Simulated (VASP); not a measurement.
# Sb2Au (Fm-3m) in VASP: further runs

One crystal, Sb2Au, is run at these levels: r2SCAN; tasks: single point.

Program: VASP 6.6.1. These are calculated values, not measurements. Logs are shortened: lines on timing, memory, paths and dates and some standing lists are left out, and cuts for length are marked.

**1. The structure**

The structure is cubic, space group Fm-3m (No. 225). The conventional cell has a = 6.837 Å, b = 6.837 Å, c = 6.837 Å, α = 90.00°, β = 90.00°, γ = 90.00°. Sb (site symmetry -43m) is surrounded by 4 Au at 2.96 Å. Au (site symmetry m-3m) has 8 Sb at 2.96 Å as nearest neighbours.

**2. Single point, r2SCAN**

Contents of POSCAR:

```
Sb2Au
1.0
    0.0000000000      3.4187275437      3.4187275437
    3.4187275437      0.0000000000      3.4187275437
    3.4187275437      3.4187275437      0.0000000000
Sb Au
2 1
Direct
    0.2500000000      0.2500000000      0.2500000000
    0.7500000000      0.7500000000      0.7500000000
    0.0000000000      0.0000000000      0.0000000000
```

Contents of INCAR.step1:

```
PREC = Accurate
ENCUT = 520
ISMEAR = 0
SIGMA = 0.1
LREAL = F
LASPH = T
NELM = 100
NBANDS = 18
GGA = PE
ALGO = Normal
EDIFF = 1E-4
LWAVE = T
LCHARG = F
```

Contents of INCAR.step2:

```
PREC = Accurate
ENCUT = 520
EDIFF = 1E-6
ISMEAR = 0
SIGMA = 0.1
LREAL = F
LASPH = T
NELM = 100
ALGO = Normal
ISIF = 2
LWAVE = F
LCHARG = T
METAGGA = R2SCAN
LMIXTAU = T
LELF = T
LVHAR = T
NBANDS = 18
ISTART = 1
```

Contents of KPOINTS:

```
Automatic mesh
0
Gamma
  10 10 10
```

Potentials or basis: VASP PAW PBE potentials, release 64 (Sb, Au).

Run with:

```bash
cat potpaw_PBE.64/Sb/POTCAR potpaw_PBE.64/Au/POTCAR > POTCAR
cp INCAR.step1 INCAR
mpirun -np 1 vasp_std > vasp.out
cp INCAR.step2 INCAR
mpirun -np 1 vasp_std > vasp.out
```

OUTCAR:

```text
PREC = Accurate
   ENCUT = 520
   EDIFF = 1E-6
   ISMEAR = 0
   LREAL = F
   LASPH = T
   NELM = 100
   ISIF = 2
   METAGGA = R2SCAN
   ISTART = 1

 ion  position               nearest neighbor table
   1  0.250  0.250  0.250-   3 2.96   3 2.96   3 2.96   3 2.96   2 3.42   2 3.42   2 3.42   2 3.42
                             2 3.42   2 3.42
   2  0.750  0.750  0.750-   3 2.96   3 2.96   3 2.96   3 2.96   1 3.42   1 3.42   1 3.42   1 3.42
                             1 3.42   1 3.42
   3  0.000  0.000  0.000-   2 2.96   2 2.96   2 2.96   1 2.96   2 2.96   1 2.96   1 2.96   1 2.96

  LATTYP: Found a face centered cubic cell.
 ALAT       =     6.8374550874

  Lattice vectors:

 A1 = (   0.0000000000,   3.4187275437,   3.4187275437)
 A2 = (   3.4187275437,   0.0000000000,   3.4187275437)
 A3 = (   3.4187275437,   3.4187275437,   0.0000000000)

Analysis of symmetry for initial positions (statically):
=====================================================================
 Subroutine PRICEL returns:
 Original cell was already a primitive cell.

 Routine SETGRP: Setting up the symmetry group for a
 face centered cubic supercell.

 Subroutine GETGRP returns: Found 48 space group operations
 (whereof 48 operations were pure point group operations)
 out of a pool of 48 trial point group operations.

The static configuration has the point symmetry O_h .

Analysis of symmetry for dynamics (positions and initial velocities):
=====================================================================
 Subroutine PRICEL returns:
 Original cell was already a primitive cell.

 Routine SETGRP: Setting up the symmetry group for a
 face centered cubic supercell.

 Subroutine GETGRP returns: Found 48 space group operations
 (whereof 48 operations were pure point group operations)
 out of a pool of 48 trial point group operations.

The dynamic configuration has the point symmetry O_h .

 Subroutine INISYM returns: Found 48 space group operations
 (whereof 48 operations are pure point group operations),
 and found     1 'primitive' translations

----------------------------------------------------------------------------------------

                                     Primitive cell

  volume of cell :      79.9141

  direct lattice vectors                    reciprocal lattice vectors
     0.000000000  3.418727544  3.418727544    -0.146253246  0.146253246  0.146253246
     3.418727544  0.000000000  3.418727544     0.146253246 -0.146253246  0.146253246
[... 89 lines left out ...]
   EDIFFG = 0.1E-04   stopping-criterion for IOM
   NSW    =      0    number of steps for IOM
   IBRION =     -1    ionic relax: 0-MD 1-quasi-New 2-CG
   NFREE  =      0    steps in history (QN), initial steepest desc. (CG)
   ISIF   =      2    stress and relaxation
   ISYM   =      2    0-nonsym 1-usesym 2-fastsym
   POTIM  = 0.5000    time-step for ionic-motion
   TEBEG  =    0.0;   TEEND  =   0.0 temperature during run
   PSTRESS=    0.0 pullay stress
   NELECT =      21.0000    total number of electrons
   NUPDOWN=      -1.0000    fix difference up-down
   EMIN   =  10.00;   EMAX   =-10.00  energy-range for DOS
   EFERMI =   0.00;   METHOD = LEGACY
   ISMEAR =     0;   SIGMA  =   0.10  broadening in eV -4-tet -1-fermi 0-gaus
   EFERMI_NEDOS =   21; number of points for ismear=-14 and -15
   IALGO  =     38    algorithm
   IMIX   =      4    mixing-type and parameters
     AMIX     =   0.40;   BMIX     =  1.00
     AMIX_MAG =   1.60;   BMIX_MAG =  1.00
  volume/ion in A,a.u.               =      26.64       179.76
  Fermi-wavevector in a.u.,A,eV,Ry     =   1.048593  1.981553 14.960236  1.099546
  Thomas-Fermi vector in A             =   2.183521
   LORBIT       =      0    0 simple, 1 ext, 2 COOP (PROOUT), +10 PAW based schemes
   METAGGA = R2SCAN    functional components
   LHFCALC =     F    Hartree Fock is set to
   AEXX    =    0.0000 exact exchange contribution
   IVDW    =     0    specifies the selected vdW correction
   LEPSILON=     F    determine dielectric tensor
   LRPA    =     F    only Hartree local field effects (RPA)
 non-spin polarized calculation
 Gauss-broadening in eV      SIGMA  =   0.10
  energy-cutoff  :      520.00
  volume of cell :       79.91
 maximum number of plane-waves:      2182
   NGX = 17   NGY = 17   NGZ = 17

 number of electron      21.0000001 magnetization

 Free energy of the ion-electron system (eV)
  ---------------------------------------------------
  ext. energy  EPLUGINS =         0.00000000
  ---------------------------------------------------
  free energy    TOTEN  =      -101.54512779 eV

  energy without entropy =     -101.53447904  energy(sigma->0) =     -101.53980342

 E-fermi :   7.5968     XC(G=0): -10.6991

 val. band max:        7.5937276994   @ k =  -0.4000   0.4000   0.2000
 cond. band min:       7.6180820167   @ k =   0.2000   0.1000   0.0000
 fundamental gap:      0.0243543172
 Fermi energy:         7.5968468392

 k-point     1 :       0.0000    0.0000    0.0000
  band No.  band energies     occupation
      1      -5.2785      2.00000
      2       0.5217      2.00000
      3       1.2092      2.00000
      4       1.2092      2.00000
      5       1.2092      2.00000
      6       2.4374      2.00000
[... 481 lines left out ...]
      5       1.7912      2.00000
      6       2.5157      2.00000
[... 10 lines left out ...]
     17      15.0995      0.00000
     18      15.2793      0.00000

 [... further k-points ...]

------------------------ aborting loop because EDIFF is reached ----------------------------------------

  FORCE on cell =-STRESS in cart. coord.  units (eV):
  Direction    XX          YY          ZZ          XY          YZ          ZX
  --------------------------------------------------------------------------------------
  -------------------------------------------------------------------------------------
  Total       -0.0731835     -0.0731835     -0.0731835      0.0000000      0.0000000      0.0000000
  in kB       -1.4672367     -1.4672367     -1.4672367      0.0000000      0.0000000      0.0000000
  external PRESSURE =      -1.4672367 kB  Pullay stress =       0.0000000 kB

 VOLUME and BASIS-vectors are now :
 -----------------------------------------------------------------------------
  energy-cutoff  :      520.00
  volume of cell :       79.91
      direct lattice vectors                 reciprocal lattice vectors
     0.000000000  3.418727544  3.418727544    -0.146253246  0.146253246  0.146253246
     3.418727544  0.000000000  3.418727544     0.146253246 -0.146253246  0.146253246
     3.418727544  3.418727544  0.000000000     0.146253246  0.146253246 -0.146253246

 POSITION                                       TOTAL-FORCE (eV/Angst)
 -----------------------------------------------------------------------------------
      1.70936      1.70936      1.70936        -0.000000      0.000000     -0.000000
      5.12809      5.12809      5.12809        -0.000000     -0.000000      0.000000
      0.00000      0.00000      0.00000         0.000000     -0.000000      0.000000
 -----------------------------------------------------------------------------------
    total drift:                               -0.000000      0.000000      0.000000

  FREE ENERGIE OF THE ION-ELECTRON SYSTEM (eV)
  ---------------------------------------------------
  free  energy   TOTEN  =      -101.5451277943 eV

  energy  without entropy=     -101.5344790424  energy(sigma->0) =     -101.53980342
```

It took 1.9 min on 1 thread of Intel Xeon 6975P-C (Granite Rapids), shared host; peak memory 0.25 GiB.

What came out:

```yaml
Free_energy: -101.5451 eV
Pressure: -0.1 GPa
Band_gap_on_the_k_mesh: none (metal or under the smearing width)
```

Caveat: the PAW data sets were made with another functional, which shifts forces and pressure a little. The run has no spin-orbit coupling, so splittings on Au, Sb are missing.

**3. Single point, r2SCAN**

POSCAR is that of step 2.

Contents of INCAR.step1:

```
PREC     = Accurate       # precision mode
ENCUT    = 520            # plane-wave cutoff, eV
ISMEAR   = 0              # smearing method
SIGMA    = 0.1            # smearing width, eV
LREAL    = False          # projectors in reciprocal space
LASPH    = True           # aspherical terms in the spheres
NELM     = 100            # most SCF steps
NBANDS   = 18             # bands
GGA      = PE             # functional
ALGO     = Normal         # electronic algorithm
EDIFF    = 1E-4           # SCF threshold, eV
LWAVE    = True           # write WAVECAR
LCHARG   = False          # write CHGCAR
```

Contents of INCAR.step2:

```
PREC     = Accurate       # precision mode
ENCUT    = 520            # plane-wave cutoff, eV
EDIFF    = 1E-6           # SCF threshold, eV
ISMEAR   = 0              # smearing method
SIGMA    = 0.1            # smearing width, eV
LREAL    = False          # projectors in reciprocal space
LASPH    = True           # aspherical terms in the spheres
NELM     = 100            # most SCF steps
ALGO     = Normal         # electronic algorithm
ISIF     = 2              # what is computed and relaxed
LWAVE    = False          # write WAVECAR
LCHARG   = True           # write CHGCAR
METAGGA  = R2SCAN         # meta-GGA
LMIXTAU  = True         
LELF     = True           # ELF
LVHAR    = True         
NBANDS   = 18             # bands
ISTART   = 1
```

Contents of KPOINTS:

```
regular mesh
0
Gamma
  12 12 12
```

Potentials or basis: VASP PAW PBE potentials, release 64 (Sb, Au).

Run with:

```bash
cat potpaw_PBE.64/Sb/POTCAR potpaw_PBE.64/Au/POTCAR > POTCAR
cp INCAR.step1 INCAR
mpirun -np 1 vasp_std > vasp.out
cp INCAR.step2 INCAR
mpirun -np 1 vasp_std > vasp.out
```

OUTCAR:

```text
PREC = Accurate
   ENCUT = 520
   EDIFF = 1E-6
   ISMEAR = 0
   LREAL = False
   LASPH = True
   NELM = 100
   ISIF = 2
   METAGGA = R2SCAN
   ISTART = 1

 ion  position               nearest neighbor table
   1  0.250  0.250  0.250-   3 2.96   3 2.96   3 2.96   3 2.96   2 3.42   2 3.42   2 3.42   2 3.42
                             2 3.42   2 3.42
   2  0.750  0.750  0.750-   3 2.96   3 2.96   3 2.96   3 2.96   1 3.42   1 3.42   1 3.42   1 3.42
                             1 3.42   1 3.42
   3  0.000  0.000  0.000-   2 2.96   2 2.96   2 2.96   1 2.96   2 2.96   1 2.96   1 2.96   1 2.96

  LATTYP: Found a face centered cubic cell.
 ALAT       =     6.8374550874

  Lattice vectors:

 A1 = (   0.0000000000,   3.4187275437,   3.4187275437)
 A2 = (   3.4187275437,   0.0000000000,   3.4187275437)
 A3 = (   3.4187275437,   3.4187275437,   0.0000000000)

Analysis of symmetry for initial positions (statically):
=====================================================================
 Subroutine PRICEL returns:
 Original cell was already a primitive cell.

 Routine SETGRP: Setting up the symmetry group for a
 face centered cubic supercell.

 Subroutine GETGRP returns: Found 48 space group operations
 (whereof 48 operations were pure point group operations)
 out of a pool of 48 trial point group operations.

The static configuration has the point symmetry O_h .

Analysis of symmetry for dynamics (positions and initial velocities):
=====================================================================
 Subroutine PRICEL returns:
 Original cell was already a primitive cell.

 Routine SETGRP: Setting up the symmetry group for a
 face centered cubic supercell.

 Subroutine GETGRP returns: Found 48 space group operations
 (whereof 48 operations were pure point group operations)
 out of a pool of 48 trial point group operations.

[... 119 lines left out ...]
   IALGO  =     38    algorithm
   IMIX   =      4    mixing-type and parameters
     AMIX     =   0.40;   BMIX     =  1.00
     AMIX_MAG =   1.60;   BMIX_MAG =  1.00
  volume/ion in A,a.u.               =      26.64       179.76
  Fermi-wavevector in a.u.,A,eV,Ry     =   1.048593  1.981553 14.960236  1.099546
  Thomas-Fermi vector in A             =   2.183521
   LORBIT       =      0    0 simple, 1 ext, 2 COOP (PROOUT), +10 PAW based schemes
   METAGGA = R2SCAN    functional components
   LHFCALC =     F    Hartree Fock is set to
   AEXX    =    0.0000 exact exchange contribution
   IVDW    =     0    specifies the selected vdW correction
   LEPSILON=     F    determine dielectric tensor
   LRPA    =     F    only Hartree local field effects (RPA)
 non-spin polarized calculation
 Gauss-broadening in eV      SIGMA  =   0.10
  energy-cutoff  :      520.00
  volume of cell :       79.91
 maximum number of plane-waves:      2180
   NGX = 17   NGY = 17   NGZ = 17

 number of electron      21.0000001 magnetization

 Free energy of the ion-electron system (eV)
  ---------------------------------------------------
  ext. energy  EPLUGINS =         0.00000000
  ---------------------------------------------------
  free energy    TOTEN  =      -101.55238811 eV

  energy without entropy =     -101.54605939  energy(sigma->0) =     -101.54922375

 E-fermi :   7.6290     XC(G=0): -10.6991

 val. band max:        7.6235288431   @ k =   0.1667   0.0000   0.0000
 cond. band min:       7.6364953465   @ k =  -0.1667   0.0833   0.0000
 fundamental gap:      0.0129665034
 Fermi energy:         7.6290145408

 k-point     1 :       0.0000    0.0000    0.0000
  band No.  band energies     occupation
      1      -5.2785      2.00000
      2       0.5222      2.00000
      3       1.2103      2.00000
      4       1.2103      2.00000
      5       1.2103      2.00000
      6       2.4390      2.00000
[... 481 lines left out ...]
      5       1.8802      2.00000
      6       2.3889      2.00000
[... 10 lines left out ...]
     17      15.4766      0.00000
     18      16.9509      0.00000

 [... further k-points ...]

------------------------ aborting loop because EDIFF is reached ----------------------------------------

  FORCE on cell =-STRESS in cart. coord.  units (eV):
  Direction    XX          YY          ZZ          XY          YZ          ZX
  --------------------------------------------------------------------------------------
  -------------------------------------------------------------------------------------
  Total       -0.0615708     -0.0615708     -0.0615708      0.0000000     -0.0000000      0.0000000
  in kB       -1.2344162     -1.2344162     -1.2344162      0.0000000     -0.0000000      0.0000000
  external PRESSURE =      -1.2344162 kB  Pullay stress =       0.0000000 kB

 VOLUME and BASIS-vectors are now :
 -----------------------------------------------------------------------------
  energy-cutoff  :      520.00
  volume of cell :       79.91
      direct lattice vectors                 reciprocal lattice vectors
     0.000000000  3.418727544  3.418727544    -0.146253246  0.146253246  0.146253246
     3.418727544  0.000000000  3.418727544     0.146253246 -0.146253246  0.146253246
     3.418727544  3.418727544  0.000000000     0.146253246  0.146253246 -0.146253246

 POSITION                                       TOTAL-FORCE (eV/Angst)
 -----------------------------------------------------------------------------------
      1.70936      1.70936      1.70936        -0.000000     -0.000000     -0.000000
      5.12809      5.12809      5.12809         0.000000      0.000000      0.000000
      0.00000      0.00000      0.00000        -0.000000      0.000000     -0.000000
 -----------------------------------------------------------------------------------
    total drift:                               -0.000000      0.000000      0.000000

  FREE ENERGIE OF THE ION-ELECTRON SYSTEM (eV)
  ---------------------------------------------------
  free  energy   TOTEN  =      -101.5523881071 eV

  energy  without entropy=     -101.5460593860  energy(sigma->0) =     -101.54922375
```

OUTCAR.step1:

```text
PREC = Accurate
   ENCUT = 520
   ISMEAR = 0
   LREAL = False
   LASPH = True
[... 731 lines left out ...]
      1.70936      1.70936      1.70936         0.000000      0.000000      0.000000
      5.12809      5.12809      5.12809        -0.000000     -0.000000     -0.000000
      0.00000      0.00000      0.00000         0.000000      0.000000      0.000000
 -----------------------------------------------------------------------------------
    total drift:                               -0.000000      0.000000      0.000000

  FREE ENERGIE OF THE ION-ELECTRON SYSTEM (eV)
  ---------------------------------------------------
  free  energy   TOTEN  =       -11.3395498296 eV

  energy  without entropy=      -11.3332364210  energy(sigma->0) =      -11.33639313
```

OSZICAR.step1:

```text
N       E                     dE             d eps       ncg     rms          rms(c)
DAV:   1     0.104047114196E+03    0.10405E+03   -0.81525E+03  2608   0.955E+02
DAV:   2    -0.745549409148E+01   -0.11150E+03   -0.10720E+03  3144   0.186E+02
DAV:   3    -0.118776928984E+02   -0.44222E+01   -0.43580E+01  3006   0.391E+01
DAV:   4    -0.119185258345E+02   -0.40833E-01   -0.40784E-01  3016   0.409E+00
DAV:   5    -0.119190980233E+02   -0.57219E-03   -0.57218E-03  2998   0.507E-01    0.700E+00
DAV:   6    -0.114064026005E+02    0.51270E+00   -0.32623E+00  2770   0.160E+01    0.612E+00
DAV:   7    -0.113524589249E+02    0.53944E-01   -0.21655E-01  2704   0.434E+00    0.332E+00
DAV:   8    -0.113419099976E+02    0.10549E-01   -0.46552E-02  2804   0.140E+00    0.310E-01
DAV:   9    -0.113394522676E+02    0.24577E-02   -0.10365E-02  2736   0.980E-01    0.172E-01
DAV:  10    -0.113395498296E+02   -0.97562E-04   -0.69285E-04  2878   0.152E-01
   1 F= -.11339550E+02 E0= -.11336393E+02  d E =-.631341E-02
```

Run time: 2.7 min. Hardware: 1 thread of Intel Xeon 6975P-C (Granite Rapids), shared host; peak memory 0.28 GiB.

What came out:

```
Free energy            : -101.5524 eV
Pressure               : -0.1 GPa
Band gap on the k mesh : none (metal or under the smearing width)
```

Levels at points of the mesh, in eV from the Fermi level:
| k point | band 6 | band 7 | band 8 | band 9 | band 10 | band 11 | band 12 | band 13 | band 14 | band 15 |
| --- | --- | --- | --- | --- | --- | --- | --- | --- | --- | --- |
| (0.00, 0.00, 0.00) | -5.19 | -5.19 | -0.36 | -0.36 | -0.36 | 0.59 | 0.59 | 0.59 | 1.43 | 2.97 |
| (0.50, 0.00, 0.00) | -5.16 | -5.16 | -2.50 | -2.26 | -2.26 | -1.38 | 0.19 | 0.19 | 4.64 | 6.39 |
| (0.50, 0.50, 0.00) | -5.08 | -5.02 | -4.43 | -4.43 | -3.75 | 0.62 | 3.50 | 3.50 | 3.77 | 6.99 |

Caveat: the PAW data sets were made with another functional, which shifts forces and pressure a little.
